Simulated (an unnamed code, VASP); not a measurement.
# CdF2: VASP beside the unnamed code

Wanted: the spread between two codes on one cell, functional and k mesh. The cell is taken from a series of runs on this material, whose earlier steps may have relaxed, scaled, displaced or heated it; both programs get it as it stands.

Main program and level: unnamed code; plane waves, with VASP 6.6.1 beside it; PBE.

## (1) Set-up

Symmetry: Fm-3m, No. 225, cubic system. Conventional cell: a = 5.454 Å, b = 5.454 Å, c = 5.454 Å, α = 90.00°, β = 90.00°, γ = 90.00°. Cd has 8 F at 2.36 Å nearest. F has 4 Cd at 2.36 Å nearest. Farther neighbours and most contacts between anions are not listed.

As a file:

```
Cd F
1.0
     0.00000    2.72697    2.72697
     2.72697    0.00000    2.72697
     2.72697    2.72697    0.00000
Cd F
1 2
Direct
  0.00000 0.00000 0.00000
  0.25000 0.25000 0.25000
  0.75000 0.75000 0.75000
```

## (2) VASP: zone-centre phonons, PBE

Second derivatives magnify differences that forces hide, and they need a tight electronic threshold.

Lines of VASP's logs that name or quote its potential files are left out.

File INCAR:

```
SYSTEM = CdF2
PREC = Accurate
ENCUT = 600
EDIFF = 1E-08
NELM = 120
ISMEAR = 0
SIGMA = 0.01
LREAL = .FALSE.
ALGO = Normal
GGA = PE
NBANDS = 19
LORBIT = 11
LWAVE = .FALSE.
LCHARG = .FALSE.
ISIF = 2
IBRION = 8
LEPSILON = .TRUE.
LASPH = .TRUE.
GGA_COMPAT = .FALSE.
EFERMI = MIDGAP
KPAR = 2
```

File POSCAR:

```
CdF2
1.0
    0.0000000000      2.7269652449      2.7269652449
    2.7269652449      0.0000000000      2.7269652449
    2.7269652449      2.7269652449      0.0000000000
Cd F
1 2
Direct
    0.0000000000      0.0000000000      0.0000000000
    0.2500000000      0.2500000000      0.2500000000
    0.7500000000      0.7500000000      0.7500000000
```

File KPOINTS:

```
Automatic mesh
0
Gamma
8 8 8
0 0 0
```

The projector-augmented-wave data sets are Cd and F (PBE family, release 64).

Run with:

```console
$ mpirun -np 2 vasp_std
```

Numbers of over 12 decimals in the logs are rounded to 6 here.

Output:

```text
[banner, memory and clock lines left out]
running    2 mpi-ranks, on    1 nodes
 distrk:  each k-point on    1 cores,    2 groups
 distr:  one band on    1 cores,    1 groups

 POSCAR found type information on POSCAR CdF
 POSCAR found :  2 types and       3 ions
 LDA part: xc-table for (Slater+PW92), standard interpolation
 POSCAR, INCAR and KPOINTS ok, starting setup
 FFT: planning ... GRIDC
 FFT: planning ... GRID_SOFT
 FFT: planning ... GRID
 WAVECAR not read
 entering main loop
       N       E                     dE             d eps       ncg     rms          rms(c)
DAV:   1     0.212582869154E+03    0.21258E+03   -0.16853E+04  1150   0.155E+03
DAV:   2    -0.292125899294E+01   -0.21550E+03   -0.20760E+03  1202   0.374E+02
DAV:   3    -0.126116139445E+02   -0.96904E+01   -0.96627E+01  1213   0.864E+01
DAV:   4    -0.126588989282E+02   -0.47285E-01   -0.47282E-01  1186   0.618E+00
DAV:   5    -0.126590785800E+02   -0.17965E-03   -0.17965E-03  1201   0.348E-01    0.978E+00
DAV:   6    -0.108747651176E+02    0.17843E+01   -0.45054E+00  1377   0.406E+01    0.699E+00
DAV:   7    -0.109203796436E+02   -0.45615E-01   -0.93134E-01  1120   0.917E+00    0.402E+00
DAV:   8    -0.109117535363E+02    0.86261E-02   -0.16347E-01  1114   0.381E+00    0.750E-01
DAV:   9    -0.109016683604E+02    0.10085E-01   -0.40516E-02  1284   0.238E+00    0.969E-02
DAV:  10    -0.109022388149E+02   -0.57045E-03   -0.32344E-03  1141   0.674E-01    0.124E-01
DAV:  11    -0.109023420454E+02   -0.10323E-03   -0.20121E-04  1168   0.160E-01    0.455E-02
DAV:  12    -0.109023659581E+02   -0.23913E-04   -0.72681E-05  1120   0.744E-02    0.189E-02
DAV:  13    -0.109023682655E+02   -0.23074E-05   -0.96121E-06  1156   0.261E-02    0.436E-03
DAV:  14    -0.109023678981E+02    0.36745E-06   -0.10426E-06  1177   0.128E-02    0.156E-03
DAV:  15    -0.109023679361E+02   -0.38045E-07   -0.10964E-07  1189   0.311E-03    0.468E-04
DAV:  16    -0.109023679523E+02   -0.16206E-07   -0.18958E-09   939   0.466E-04    0.111E-04
DAV:  17    -0.109023679578E+02   -0.54847E-08   -0.49426E-10   593   0.227E-04
   1 F= -.10902368E+02 E0= -.10902368E+02  d E =0.000000E+00
 Linear response reoptimize wavefunctions to high precision
DAV:   1    -0.109023679592E+02   -0.14047E-08   -0.30475E-11   626   0.711E-05
DAV:   2    -0.109023679593E+02   -0.96406E-10   -0.37517E-12   581   0.161E-05
 Linear response G [H, r] |phi>, progress :
  Direction:   1
       N       E                     dE             d eps       ncg     rms
RMM:   1    -0.106465113441E+03   -0.10647E+03    0.44272E+01  2123   0.877E+01
RMM:   2    -0.105698885528E+03    0.76623E+00   -0.35618E+00  1745   0.168E+01
RMM:   3    -0.105703664288E+03   -0.47788E-02   -0.14131E-02  1888   0.102E+00
RMM:   4    -0.105703697089E+03   -0.32801E-04   -0.82670E-05  1957   0.717E-02
RMM:   5    -0.105703696848E+03    0.24118E-06    0.55586E-06  2024   0.679E-03
RMM:   6    -0.105703697106E+03   -0.25778E-06    0.39385E-06  1995   0.914E-04
RMM:   7    -0.105703697374E+03   -0.26799E-06   -0.24180E-05  1312   0.371E-04
RMM:   8    -0.105703697330E+03    0.43616E-07   -0.53089E-04  1079   0.320E-04
RMM:   9    -0.105703697318E+03    0.12073E-07   -0.42288E-04  1072   0.321E-04
RMM:  10    -0.105703697220E+03    0.98006E-07   -0.39606E-04  1042   0.316E-04
RMM:  11    -0.105703697059E+03    0.16127E-06   -0.41402E-04  1012   0.321E-04
 Linear response G [H, r] |phi>, progress :
  Direction:   2
       N       E                     dE             d eps       ncg     rms
RMM:   1    -0.105752618766E+03   -0.10575E+03    0.38488E+01  2093   0.861E+01
RMM:   2    -0.104403902535E+03    0.13487E+01   -0.32900E+00  1740   0.161E+01
RMM:   3    -0.104408655201E+03   -0.47527E-02   -0.13030E-02  1885   0.985E-01
RMM:   4    -0.104408688424E+03   -0.33223E-04   -0.81751E-05  1943   0.693E-02
RMM:   5    -0.104408688620E+03   -0.19613E-06   -0.82664E-07  2005   0.651E-03
RMM:   6    -0.104408688617E+03    0.36262E-08    0.45990E-08  1961   0.647E-04
 Linear response G [H, r] |phi>, progress :
  Direction:   3
       N       E                     dE             d eps       ncg     rms
RMM:   1    -0.102154595025E+03   -0.10215E+03    0.94939E+01  2094   0.887E+01
RMM:   2    -0.102664851844E+03   -0.51026E+00   -0.37271E+00  1691   0.164E+01
RMM:   3    -0.102671321671E+03   -0.64698E-02   -0.15019E-02  1880   0.102E+00
RMM:   4    -0.102671341187E+03   -0.19516E-04   -0.87657E-05  1920   0.704E-02
RMM:   5    -0.102671341118E+03    0.68718E-07    0.41141E-06  1951   0.692E-03
RMM:   6    -0.102671341367E+03   -0.24895E-06    0.24673E-06  1940   0.918E-04
RMM:   7    -0.102671341485E+03   -0.11774E-06    0.15344E-05  1233   0.374E-04
RMM:   8    -0.102671341556E+03   -0.71125E-07   -0.38001E-05  1007   0.329E-04
RMM:   9    -0.102671341552E+03    0.44979E-08   -0.37688E-05   968   0.339E-04
RMM:  10    -0.102671341580E+03   -0.28163E-07   -0.46693E-05   917   0.330E-04
RMM:  11    -0.102671341565E+03    0.14887E-07   -0.32257E-05   894   0.337E-04
 Linear response to external field (no local field effect), progress :
  Direction:   1
       N       E                     dE             d eps       ncg     rms          rms(c)
RMM:   1    -0.224858597579E+00   -0.22486E+00   -0.75477E-01  2151   0.258E+00
RMM:   2    -0.233996357123E+00   -0.91378E-02   -0.37886E-03  1707   0.425E-01
[...]
RMM:   5    -0.215783091343E+00   -0.16345E-02   -0.12281E-04  3444   0.958E-02    0.874E-03
RMM:   6    -0.215900604387E+00   -0.11751E-03   -0.19836E-06  3465   0.111E-02    0.381E-03
RMM:   7    -0.215989098090E+00   -0.88494E-04   -0.84504E-07  3431   0.658E-03    0.495E-04
RMM:   8    -0.215992244344E+00   -0.31463E-05   -0.13252E-08  3406   0.115E-03    0.301E-04
RMM:   9    -0.215989792569E+00    0.24518E-05   -0.98349E-09  3310   0.524E-04    0.343E-05
RMM:  10    -0.215989618349E+00    0.17422E-06    0.74636E-10  2410   0.870E-05    0.207E-05
RMM:  11    -0.215989407901E+00    0.21045E-06    0.10177E-10  1733   0.522E-05    0.469E-06
 change of polarisation eV/A/(eV/A) component  1 :     0.406     0.039     0.016
 dielectric tensor                  component  1 :     2.811     0.173     0.071
 Linear response to external field, progress :
  Direction:   2
       N       E                     dE             d eps       ncg     rms          rms(c)
RMM:   1    -0.201527294230E+00   -0.20153E+00   -0.63546E-01  4289   0.249E+00
RMM:   2    -0.209575004133E+00   -0.80477E-02   -0.34483E-03  3469   0.402E-01    0.692E-01
RMM:   3    -0.206673002150E+00    0.29020E-02   -0.21722E-03  3252   0.370E-01    0.396E-01
RMM:   4    -0.214148029067E+00   -0.74750E-02   -0.37723E-03  3308   0.502E-01    0.528E-02
RMM:   5    -0.215782031393E+00   -0.16340E-02   -0.12257E-04  3453   0.957E-02    0.874E-03
RMM:   6    -0.215900932612E+00   -0.11890E-03   -0.19481E-06  3464   0.111E-02    0.382E-03
RMM:   7    -0.215988972532E+00   -0.88040E-04   -0.86837E-07  3442   0.658E-03    0.495E-04
RMM:   8    -0.215992103168E+00   -0.31306E-05   -0.47950E-09  3419   0.110E-03    0.292E-04
RMM:   9    -0.215989891501E+00    0.22117E-05   -0.13391E-08  3318   0.527E-04    0.364E-05
RMM:  10    -0.215989622295E+00    0.26921E-06    0.54081E-10  2414   0.924E-05    0.234E-05
RMM:  11    -0.215989394271E+00    0.22802E-06    0.96981E-10  1875   0.577E-05    0.530E-06
 change of polarisation eV/A/(eV/A) component  2 :     0.024     0.406    -0.015
 dielectric tensor                  component  2 :     0.106     2.811    -0.065
 Linear response to external field, progress :
  Direction:   3
       N       E                     dE             d eps       ncg     rms          rms(c)
RMM:   1    -0.201685000123E+00   -0.20169E+00   -0.63704E-01  4292   0.249E+00
RMM:   2    -0.209575891665E+00   -0.78909E-02   -0.34274E-03  3470   0.401E-01    0.692E-01
RMM:   3    -0.206673113079E+00    0.29028E-02   -0.21718E-03  3251   0.370E-01    0.396E-01
RMM:   4    -0.214148061646E+00   -0.74749E-02   -0.37727E-03  3306   0.502E-01    0.528E-02
RMM:   5    -0.215781518801E+00   -0.16335E-02   -0.12252E-04  3452   0.957E-02    0.874E-03
RMM:   6    -0.215901271351E+00   -0.11975E-03   -0.19696E-06  3466   0.111E-02    0.382E-03
RMM:   7    -0.215989010460E+00   -0.87739E-04   -0.85744E-07  3453   0.657E-03    0.495E-04
RMM:   8    -0.215992165316E+00   -0.31549E-05   -0.81399E-09  3420   0.112E-03    0.295E-04
RMM:   9    -0.215989852809E+00    0.23125E-05   -0.12260E-08  3316   0.524E-04    0.348E-05
RMM:  10    -0.215989620582E+00    0.23223E-06   -0.92898E-11  2397   0.892E-05    0.229E-05
RMM:  11    -0.215989395902E+00    0.22468E-06    0.12686E-09  1858   0.572E-05    0.508E-06
 change of polarisation eV/A/(eV/A) component  3 :    -0.002     0.008     0.406
 dielectric tensor                  component  3 :    -0.009     0.034     2.811
 Linear response DOF=           2
 Linear response progress:
  Degree of freedom:   1/  2
       N       E                     dE             d eps       ncg     rms          rms(c)
RMM:   1    -0.438709866029E+00   -0.43871E+00   -0.24156E-01  3628   0.318E+00
RMM:   2    -0.436329025826E+00    0.23808E-02   -0.52707E-03  3460   0.504E-01    0.134E-01
RMM:   3    -0.435249827152E+00    0.10792E-02   -0.32085E-04  3581   0.114E-01    0.653E-02
RMM:   4    -0.434363009973E+00    0.88682E-03   -0.15380E-04  3547   0.853E-02    0.172E-02
RMM:   5    -0.434141284086E+00    0.22173E-03   -0.59991E-06  3261   0.215E-02    0.461E-03
RMM:   6    -0.434163012107E+00   -0.21728E-04   -0.80256E-07  3568   0.608E-03    0.110E-03
RMM:   7    -0.434165750769E+00   -0.27387E-05   -0.35165E-08  3546   0.141E-03    0.459E-04
RMM:   8    -0.434163652817E+00    0.20980E-05   -0.65359E-09  3713   0.547E-04    0.666E-05
RMM:   9    -0.434163570575E+00    0.82242E-07   -0.54713E-10  3654   0.147E-04    0.971E-06
RMM:  10    -0.434163553428E+00    0.17147E-07   -0.17181E-11  3708   0.197E-05    0.347E-06
RMM:  11    -0.434163563780E+00   -0.10352E-07   -0.65502E-12  3637   0.907E-06    0.255E-06
RMM:  12    -0.434163582715E+00   -0.18935E-07    0.36371E-11  2834   0.267E-06    0.172E-07
RMM:  13    -0.434163582230E+00    0.48566E-09   -0.11712E-11  1669   0.115E-06    0.991E-08
 first order change of Fermi-energy  -0.40553E-04
 force on displaced ion       1 direction 1 :  -4.769   0.000   0.000
 Born effective charge ion    1 direction 1 :   2.447   0.000   0.000
 Linear response progress:
  Degree of freedom:   2/  2
       N       E                     dE             d eps       ncg     rms          rms(c)
RMM:   1    -0.536090836456E+00   -0.53609E+00    0.69062E-01  6833   0.473E+00
RMM:   2    -0.534016452703E+00    0.20744E-02   -0.43531E-03  5404   0.615E-01    0.121E-01
RMM:   3    -0.535299324918E+00   -0.12829E-02   -0.25871E-04  5019   0.123E-01    0.686E-02
RMM:   4    -0.536898686817E+00   -0.15994E-02   -0.18202E-04  5075   0.944E-02    0.119E-02
RMM:   5    -0.536933977828E+00   -0.35291E-04   -0.36096E-06  5740   0.167E-02    0.241E-03
RMM:   6    -0.536892892557E+00    0.41085E-04   -0.94611E-08  5286   0.264E-03    0.855E-04
RMM:   7    -0.536890440917E+00    0.24516E-05   -0.15927E-08  5711   0.103E-03    0.122E-04
RMM:   8    -0.536891798385E+00   -0.13575E-05   -0.25629E-09  5682   0.149E-04    0.542E-05
RMM:   9    -0.536891577709E+00    0.22068E-06   -0.13232E-10  5829   0.105E-04    0.218E-05
RMM:  10    -0.536891218557E+00    0.35915E-06   -0.17139E-10  5462   0.280E-05    0.594E-06
RMM:  11    -0.536891158021E+00    0.60536E-07   -0.14473E-10  5852   0.152E-05    0.994E-07
RMM:  12    -0.536891157183E+00    0.83827E-09   -0.13289E-10  4184   0.210E-06    0.490E-07
 first order change of Fermi-energy   0.82280E-04
 force on displaced ion       2 direction 1 :  -4.221  -0.000  -0.000
 Born effective charge ion    2 direction 1 :  -1.224   0.000   0.000
 Born effective charges drift removed
 Linear response finished
```

[end of part 1 of 3]

[Lines on the potential files, build, host, timing and source positions are cut from VASP's logs without a mark.]

[Logs are printed without paths, hosts, clocks, repeated set-up lines and the standing remarks that a program may print on its own settings, such as how far it seeks lower states.]

[Hosts, paths, dates, database ids (printed as entryN), source tags and the programs' standing remarks are cut or masked in the printed files.]

[VASP runs that did not converge can be left out without a line of their own.]
